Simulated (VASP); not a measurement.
# SnAs (Fm-3m) in VASP: a series of runs

Runs on SnAs. Level: PBEsol. Tasks: single point.

All numbers are computed with VASP 6.6.1; they aren't measurements. Logs are shortened: lines on timing, memory, paths and dates and some standing lists are left out, and cuts for length are marked.

### Step 1. The cell of the first run

The structure is cubic, space group Fm-3m (No. 225). The conventional cell has a = 5.475 Å, b = 5.475 Å, c = 5.475 Å, α = 90.00°, β = 90.00°, γ = 90.00°. Sn (site symmetry m-3m) has 6 As at 2.74 Å within 3.6 Å. Within 3.6 Å of As (site symmetry m-3m) lie 6 Sn at 2.74 Å.

### Step 2. Single point, PBEsol (20.51 Å³/atom)

INCAR reads:

```
PREC = Accurate ; ENCUT = 520
EDIFF = 1E-6 ; ISMEAR = 0
SIGMA = 0.1 ; LREAL = False
LASPH = True ; NELM = 60
ALGO = Normal ; ISIF = 2
LWAVE = False ; LCHARG = False
GGA = PS ; NBANDS = 16
```

KPOINTS reads:

```
Automatic mesh
0
Gamma
  12 12 12
```

POSCAR reads:

```
SnAs
1.0
    0.0000000000      2.7373266405      2.7373266405
    2.7373266405      0.0000000000      2.7373266405
    2.7373266405      2.7373266405      0.0000000000
Sn As
1 1
Direct
    0.0000000000      0.0000000000      0.0000000000
    0.5000000000      0.5000000000      0.5000000000
```

Potentials or basis: VASP PAW PBE potentials, release 64 (Sn_d, As).

Started as:

```
$ cat potpaw_PBE.64/Sn_d/POTCAR potpaw_PBE.64/As/POTCAR > POTCAR
$ mpirun -np 1 vasp_std > vasp.out
```

OUTCAR:

```text
PREC = Accurate
   ENCUT = 520
   EDIFF = 1E-6
   ISMEAR = 0
   LREAL = False
   LASPH = True
   NELM = 60
   ISIF = 2
   GGA = PS

 ion  position               nearest neighbor table
   1  0.000  0.000  0.000-   2 2.74   2 2.74   2 2.74   2 2.74   2 2.74   2 2.74
   2  0.500  0.500  0.500-   1 2.74   1 2.74   1 2.74   1 2.74   1 2.74   1 2.74

  LATTYP: Found a face centered cubic cell.
 ALAT       =     5.4746532810

  Lattice vectors:

 A1 = (   0.0000000000,   2.7373266405,   2.7373266405)
 A2 = (   2.7373266405,   0.0000000000,   2.7373266405)
 A3 = (   2.7373266405,   2.7373266405,   0.0000000000)

Analysis of symmetry for initial positions (statically):
=====================================================================
 Subroutine PRICEL returns:
 Original cell was already a primitive cell.

 Routine SETGRP: Setting up the symmetry group for a
 face centered cubic supercell.

 Subroutine GETGRP returns: Found 48 space group operations
 (whereof 48 operations were pure point group operations)
 out of a pool of 48 trial point group operations.

The static configuration has the point symmetry O_h .

Analysis of symmetry for dynamics (positions and initial velocities):
=====================================================================
 Subroutine PRICEL returns:
 Original cell was already a primitive cell.

 Routine SETGRP: Setting up the symmetry group for a
 face centered cubic supercell.

 Subroutine GETGRP returns: Found 48 space group operations
 (whereof 48 operations were pure point group operations)
 out of a pool of 48 trial point group operations.

The dynamic configuration has the point symmetry O_h .

 Subroutine INISYM returns: Found 48 space group operations
 (whereof 48 operations are pure point group operations),
 and found     1 'primitive' translations

----------------------------------------------------------------------------------------

                                     Primitive cell

  volume of cell :      41.0213

  direct lattice vectors                    reciprocal lattice vectors
     0.000000000  2.737326641  2.737326641    -0.182659969  0.182659969  0.182659969
     2.737326641  0.000000000  2.737326641     0.182659969 -0.182659969  0.182659969
     2.737326641  2.737326641  0.000000000     0.182659969  0.182659969 -0.182659969

  length of vectors
     3.871164460  3.871164460  3.871164460     0.316376347  0.316376347  0.316376347

  position of ions in fractional coordinates (direct lattice)
     0.000000000  0.000000000  0.000000000
     0.500000000  0.500000000  0.500000000
[... 78 lines left out ...]
   LREAL  =      F    real-space projection
   EDIFFG = 0.1E-04   stopping-criterion for IOM
   NSW    =      0    number of steps for IOM
   IBRION =     -1    ionic relax: 0-MD 1-quasi-New 2-CG
   NFREE  =      0    steps in history (QN), initial steepest desc. (CG)
   ISIF   =      2    stress and relaxation
   ISYM   =      2    0-nonsym 1-usesym 2-fastsym
   POTIM  = 0.5000    time-step for ionic-motion
   TEBEG  =    0.0;   TEEND  =   0.0 temperature during run
   PSTRESS=    0.0 pullay stress
   NELECT =      19.0000    total number of electrons
   NUPDOWN=      -1.0000    fix difference up-down
   EMIN   =  10.00;   EMAX   =-10.00  energy-range for DOS
   EFERMI =   0.00;   METHOD = LEGACY
   ISMEAR =     0;   SIGMA  =   0.10  broadening in eV -4-tet -1-fermi 0-gaus
   EFERMI_NEDOS =   21; number of points for ismear=-14 and -15
   IALGO  =     38    algorithm
   IMIX   =      4    mixing-type and parameters
     AMIX     =   0.40;   BMIX     =  1.00
     AMIX_MAG =   1.60;   BMIX_MAG =  1.00
  volume/ion in A,a.u.               =      20.51       138.41
  Fermi-wavevector in a.u.,A,eV,Ry     =   1.266648  2.393618 21.829162  1.604398
  Thomas-Fermi vector in A             =   2.399838
   LORBIT       =      0    0 simple, 1 ext, 2 COOP (PROOUT), +10 PAW based schemes
   GGA     = PS    functional components
   LHFCALC =     F    Hartree Fock is set to
   AEXX    =    0.0000 exact exchange contribution
   IVDW    =     0    specifies the selected vdW correction
   LEPSILON=     F    determine dielectric tensor
   LRPA    =     F    only Hartree local field effects (RPA)
 non-spin polarized calculation
 Gauss-broadening in eV      SIGMA  =   0.10
  energy-cutoff  :      520.00
  volume of cell :       41.02
 maximum number of plane-waves:      1125
 NGX is ok and might be reduce to    30
   NGX = 15   NGY = 15   NGZ = 15

 number of electron      18.9999991 magnetization

 Free energy of the ion-electron system (eV)
  ---------------------------------------------------
  ext. energy  EPLUGINS =         0.00000000
  ---------------------------------------------------
  free energy    TOTEN  =        -9.35005740 eV

  energy without entropy =       -9.34817910  energy(sigma->0) =       -9.34911825

 E-fermi :   8.7484     XC(G=0): -11.0837

 val. band max:        8.6999799700   @ k =  -0.4167   0.2500   0.0833
 cond. band min:       8.7980961756   @ k =   0.2500   0.1667   0.0000
 fundamental gap:      0.0981162056
 Fermi energy:         8.7483504340

 k-point     1 :       0.0000    0.0000    0.0000
  band No.  band energies     occupation
      1     -12.9704      2.00000
      2     -12.9704      2.00000
      3     -12.9514      2.00000
      4     -12.9514      2.00000
      5     -12.9514      2.00000
      6      -5.7066      2.00000
[... 433 lines left out ...]
      3     -12.9424      2.00000
      4     -12.9206      2.00000
      5     -12.9129      2.00000
      6      -2.9263      2.00000
[... 8 lines left out ...]
     15      18.5846      0.00000
     16      18.5983      0.00000

 [... further k-points ...]

------------------------ aborting loop because EDIFF is reached ----------------------------------------

  FORCE on cell =-STRESS in cart. coord.  units (eV):
  Direction    XX          YY          ZZ          XY          YZ          ZX
  --------------------------------------------------------------------------------------
  -------------------------------------------------------------------------------------
  Total        3.2911402      3.2911402      3.2911402     -0.0000000      0.0000000     -0.0000000
  in kB      128.5426036    128.5426036    128.5426036     -0.0000000      0.0000000     -0.0000000
  external PRESSURE =     128.5426036 kB  Pullay stress =       0.0000000 kB

 VOLUME and BASIS-vectors are now :
 -----------------------------------------------------------------------------
  energy-cutoff  :      520.00
  volume of cell :       41.02
      direct lattice vectors                 reciprocal lattice vectors
     0.000000000  2.737326641  2.737326641    -0.182659969  0.182659969  0.182659969
     2.737326641  0.000000000  2.737326641     0.182659969 -0.182659969  0.182659969
     2.737326641  2.737326641  0.000000000     0.182659969  0.182659969 -0.182659969

 POSITION                                       TOTAL-FORCE (eV/Angst)
 -----------------------------------------------------------------------------------
      0.00000      0.00000      0.00000        -0.000000     -0.000000     -0.000000
      2.73733      2.73733      2.73733         0.000000      0.000000      0.000000
 -----------------------------------------------------------------------------------
    total drift:                               -0.000000      0.000000      0.000000

  FREE ENERGIE OF THE ION-ELECTRON SYSTEM (eV)
  ---------------------------------------------------
  free  energy   TOTEN  =        -9.3500573986 eV

  energy  without entropy=       -9.3481790956  energy(sigma->0) =       -9.34911825
```

OSZICAR:

```text
N       E                     dE             d eps       ncg     rms          rms(c)
DAV:   1     0.115595697660E+03    0.11560E+03   -0.92048E+03  2368   0.154E+03
DAV:   2    -0.753807554715E+00   -0.11635E+03   -0.11312E+03  2560   0.371E+02
DAV:   3    -0.929546898866E+01   -0.85417E+01   -0.84833E+01  2912   0.820E+01
DAV:   4    -0.947593947733E+01   -0.18047E+00   -0.18045E+00  2728   0.128E+01
DAV:   5    -0.948176016663E+01   -0.58207E-02   -0.58206E-02  3216   0.218E+00    0.345E+00
DAV:   6    -0.936785630060E+01    0.11390E+00   -0.17237E-01  3432   0.491E+00    0.205E+00
DAV:   7    -0.935167129667E+01    0.16185E-01   -0.55369E-02  3320   0.206E+00    0.590E-01
DAV:   8    -0.935006999128E+01    0.16013E-02   -0.53147E-03  2920   0.852E-01    0.736E-02
DAV:   9    -0.935006176423E+01    0.82271E-05   -0.31312E-04  3200   0.220E-01    0.643E-02
DAV:  10    -0.935005980061E+01    0.19636E-05   -0.22791E-05  2952   0.370E-02    0.296E-02
DAV:  11    -0.935005737268E+01    0.24279E-05   -0.70144E-06  3352   0.300E-02    0.328E-03
DAV:  12    -0.935005739864E+01   -0.25955E-07   -0.69056E-07  1600   0.864E-03
   1 F= -.93500574E+01 E0= -.93491182E+01  d E =-.187830E-02
```

stdout:

```text
POSCAR found type information on POSCAR SnAs
 POSCAR found :  2 types and       2 ions
 scaLAPACK will be used
 -----------------------------------------------------------------------------
|                                                                             |
|                                                                             |
|     You enforced a specific xc type in the INCAR file but a different       |
|     I HOPE YOU KNOW WHAT YOU ARE DOING!                                     |
|                                                                             |
 -----------------------------------------------------------------------------

 LDA part: xc-table for (Slater+PW92), standard interpolation
 POSCAR, INCAR and KPOINTS ok, starting setup
 FFT: planning ... GRIDC
 FFT: planning ... GRID_SOFT
 FFT: planning ... GRID
 WAVECAR not read
 entering main loop
```

It took 44 s on 1 thread of AMD EPYC 7R13 (Zen 3), shared host; peak memory 0.17 GiB.

Results:

```
Free energy            : -9.3501 eV
Pressure               : 12.9 GPa
Band gap on the k mesh : zero (an odd number of electrons rules out a gap without spin polarisation)
```

Caveat: the cell stands under pressure; the PAW data sets were made with another functional, which shifts forces and pressure a little; spin-orbit coupling is left out, which moves the levels of the heavy elements.

### Step 3. Single point, PBEsol (21.21 Å³/atom)

This run uses another cell than the first one, of 21.21 Å³/atom.

INCAR reads:

```
SYSTEM = SnAs
PREC     = Accurate       ! precision mode
ENCUT    = 520            ! plane-wave cutoff, eV
EDIFF    = 1E-6           ! SCF threshold, eV
ISMEAR   = 0              ! smearing method
SIGMA    = 0.1            ! smearing width, eV
LREAL    = .False.        ! projectors in reciprocal space
LASPH    = .True.         ! aspherical terms in the spheres
NELM     = 60             ! most SCF steps
ALGO     = Normal         ! electronic algorithm
ISIF     = 2              ! what is computed and relaxed
LWAVE    = .False.        ! write WAVECAR
LCHARG   = .True.         ! write CHGCAR
GGA      = PS             ! functional
LELF     = .True.         ! ELF
LVHAR    = .True.       
NBANDS   = 16             ! bands
```

KPOINTS reads:

```
Automatic mesh
0
Gamma
  12 12 12
  0 0 0
```

POSCAR reads:

```
SnAs
1.0
    0.0000000000      2.7680856942      2.7680856942
    2.7680856942      0.0000000000      2.7680856942
    2.7680856942      2.7680856942      0.0000000000
Sn As
1 1
Direct
    0.0000000000      0.0000000000      0.0000000000
    0.5000000000      0.5000000000      0.5000000000
```

Potentials or basis: VASP PAW PBE potentials, release 64 (Sn_d, As).

Started as:

```
$ cat potpaw_PBE.64/Sn_d/POTCAR potpaw_PBE.64/As/POTCAR > POTCAR
$ mpirun -np 1 vasp_std > vasp.out
```

OUTCAR:

```text
SYSTEM = SnAs
   PREC = Accurate
   ENCUT = 520
   EDIFF = 1E-6
   ISMEAR = 0
   LREAL = .False.
   LASPH = .True.
   NELM = 60
   ISIF = 2
   GGA = PS

 ion  position               nearest neighbor table
   1  0.000  0.000  0.000-   2 2.77   2 2.77   2 2.77   2 2.77   2 2.77   2 2.77
   2  0.500  0.500  0.500-   1 2.77   1 2.77   1 2.77   1 2.77   1 2.77   1 2.77

  LATTYP: Found a face centered cubic cell.
 ALAT       =     5.5361713884

  Lattice vectors:

 A1 = (   0.0000000000,   2.7680856942,   2.7680856942)
 A2 = (   2.7680856942,   0.0000000000,   2.7680856942)
 A3 = (   2.7680856942,   2.7680856942,   0.0000000000)

Analysis of symmetry for initial positions (statically):
=====================================================================
 Subroutine PRICEL returns:
 Original cell was already a primitive cell.

 Routine SETGRP: Setting up the symmetry group for a
 face centered cubic supercell.

 Subroutine GETGRP returns: Found 48 space group operations
 (whereof 48 operations were pure point group operations)
 out of a pool of 48 trial point group operations.

The static configuration has the point symmetry O_h .

Analysis of symmetry for dynamics (positions and initial velocities):
=====================================================================
[... 164 lines left out ...]
 Fermi energy:         8.2779752716

 k-point     1 :       0.0000    0.0000    0.0000
  band No.  band energies     occupation
      1     -13.3789      2.00000
      2     -13.3789      2.00000
      3     -13.3621      2.00000
      4     -13.3621      2.00000
      5     -13.3621      2.00000
      6      -5.8539      2.00000
[... 433 lines left out ...]
      3     -13.3536      2.00000
      4     -13.3348      2.00000
      5     -13.3282      2.00000
      6      -3.2063      2.00000
[... 8 lines left out ...]
     15      17.9774      0.00000
     16      18.0810      0.00000

 [... further k-points ...]

------------------------ aborting loop because EDIFF is reached ----------------------------------------

  FORCE on cell =-STRESS in cart. coord.  units (eV):
  Direction    XX          YY          ZZ          XY          YZ          ZX
  --------------------------------------------------------------------------------------
  -------------------------------------------------------------------------------------
  Total        2.3208596      2.3208596      2.3208596     -0.0000000      0.0000000     -0.0000000
  in kB       87.6578579     87.6578579     87.6578579     -0.0000000      0.0000000     -0.0000000
  external PRESSURE =      87.6578579 kB  Pullay stress =       0.0000000 kB

 VOLUME and BASIS-vectors are now :
 -----------------------------------------------------------------------------
  energy-cutoff  :      520.00
  volume of cell :       42.42
      direct lattice vectors                 reciprocal lattice vectors
     0.000000000  2.768085694  2.768085694    -0.180630246  0.180630246  0.180630246
     2.768085694  0.000000000  2.768085694     0.180630246 -0.180630246  0.180630246
     2.768085694  2.768085694  0.000000000     0.180630246  0.180630246 -0.180630246

 POSITION                                       TOTAL-FORCE (eV/Angst)
 -----------------------------------------------------------------------------------
      0.00000      0.00000      0.00000         0.000000     -0.000000      0.000000
      2.76809      2.76809      2.76809        -0.000000      0.000000     -0.000000
 -----------------------------------------------------------------------------------
    total drift:                               -0.000000      0.000000      0.000000

  FREE ENERGIE OF THE ION-ELECTRON SYSTEM (eV)
  ---------------------------------------------------
  free  energy   TOTEN  =        -9.4444317341 eV

  energy  without entropy=       -9.4425851082  energy(sigma->0) =       -9.44350842
```

OSZICAR:

```text
N       E                     dE             d eps       ncg     rms          rms(c)
DAV:   1     0.116161970654E+03    0.11616E+03   -0.89997E+03  2320   0.150E+03
DAV:   2    -0.849939576543E+00   -0.11701E+03   -0.11367E+03  2592   0.367E+02
DAV:   3    -0.938936077829E+01   -0.85394E+01   -0.84759E+01  2952   0.821E+01
DAV:   4    -0.956392531902E+01   -0.17456E+00   -0.17452E+00  2720   0.126E+01
DAV:   5    -0.956955895281E+01   -0.56336E-02   -0.56335E-02  3184   0.217E+00    0.325E+00
DAV:   6    -0.945974515992E+01    0.10981E+00   -0.17539E-01  3456   0.481E+00    0.192E+00
DAV:   7    -0.944587104793E+01    0.13874E-01   -0.51856E-02  3224   0.194E+00    0.578E-01
DAV:   8    -0.944444034173E+01    0.14307E-02   -0.48460E-03  2960   0.793E-01    0.681E-02
DAV:   9    -0.944443552385E+01    0.48179E-05   -0.30356E-04  3208   0.213E-01    0.623E-02
DAV:  10    -0.944443411288E+01    0.14110E-05   -0.22216E-05  2928   0.346E-02    0.300E-02
DAV:  11    -0.944443170921E+01    0.24037E-05   -0.76765E-06  3376   0.303E-02    0.322E-03
DAV:  12    -0.944443173410E+01   -0.24884E-07   -0.71019E-07  1592   0.832E-03
   1 F= -.94444317E+01 E0= -.94435084E+01  d E =-.184663E-02
```

stdout:

```text
POSCAR found type information on POSCAR SnAs
 POSCAR found :  2 types and       2 ions
 scaLAPACK will be used
 -----------------------------------------------------------------------------
|                                                                             |
|                                                                             |
|     You enforced a specific xc type in the INCAR file but a different       |
|     I HOPE YOU KNOW WHAT YOU ARE DOING!                                     |
|                                                                             |
 -----------------------------------------------------------------------------

 LDA part: xc-table for (Slater+PW92), standard interpolation
 POSCAR, INCAR and KPOINTS ok, starting setup
 FFT: planning ... GRIDC
 FFT: planning ... GRID_SOFT
 FFT: planning ... GRID
 WAVECAR not read
 entering main loop
```

Run time: 52 s. Hardware: 1 thread of AMD EPYC 7R13 (Zen 3), shared host; peak memory 0.17 GiB.

Results:

```yaml
Free_energy: -9.4444 eV
Pressure: 8.8 GPa
Band_gap_on_the_k_mesh: zero (an odd number of electrons rules out a gap without spin polarisation)
```

Caveat: the cell stands under pressure; the PAW data sets were made with another functional, which shifts forces and pressure a little; spin-orbit coupling is left out, which moves the levels of the heavy elements.
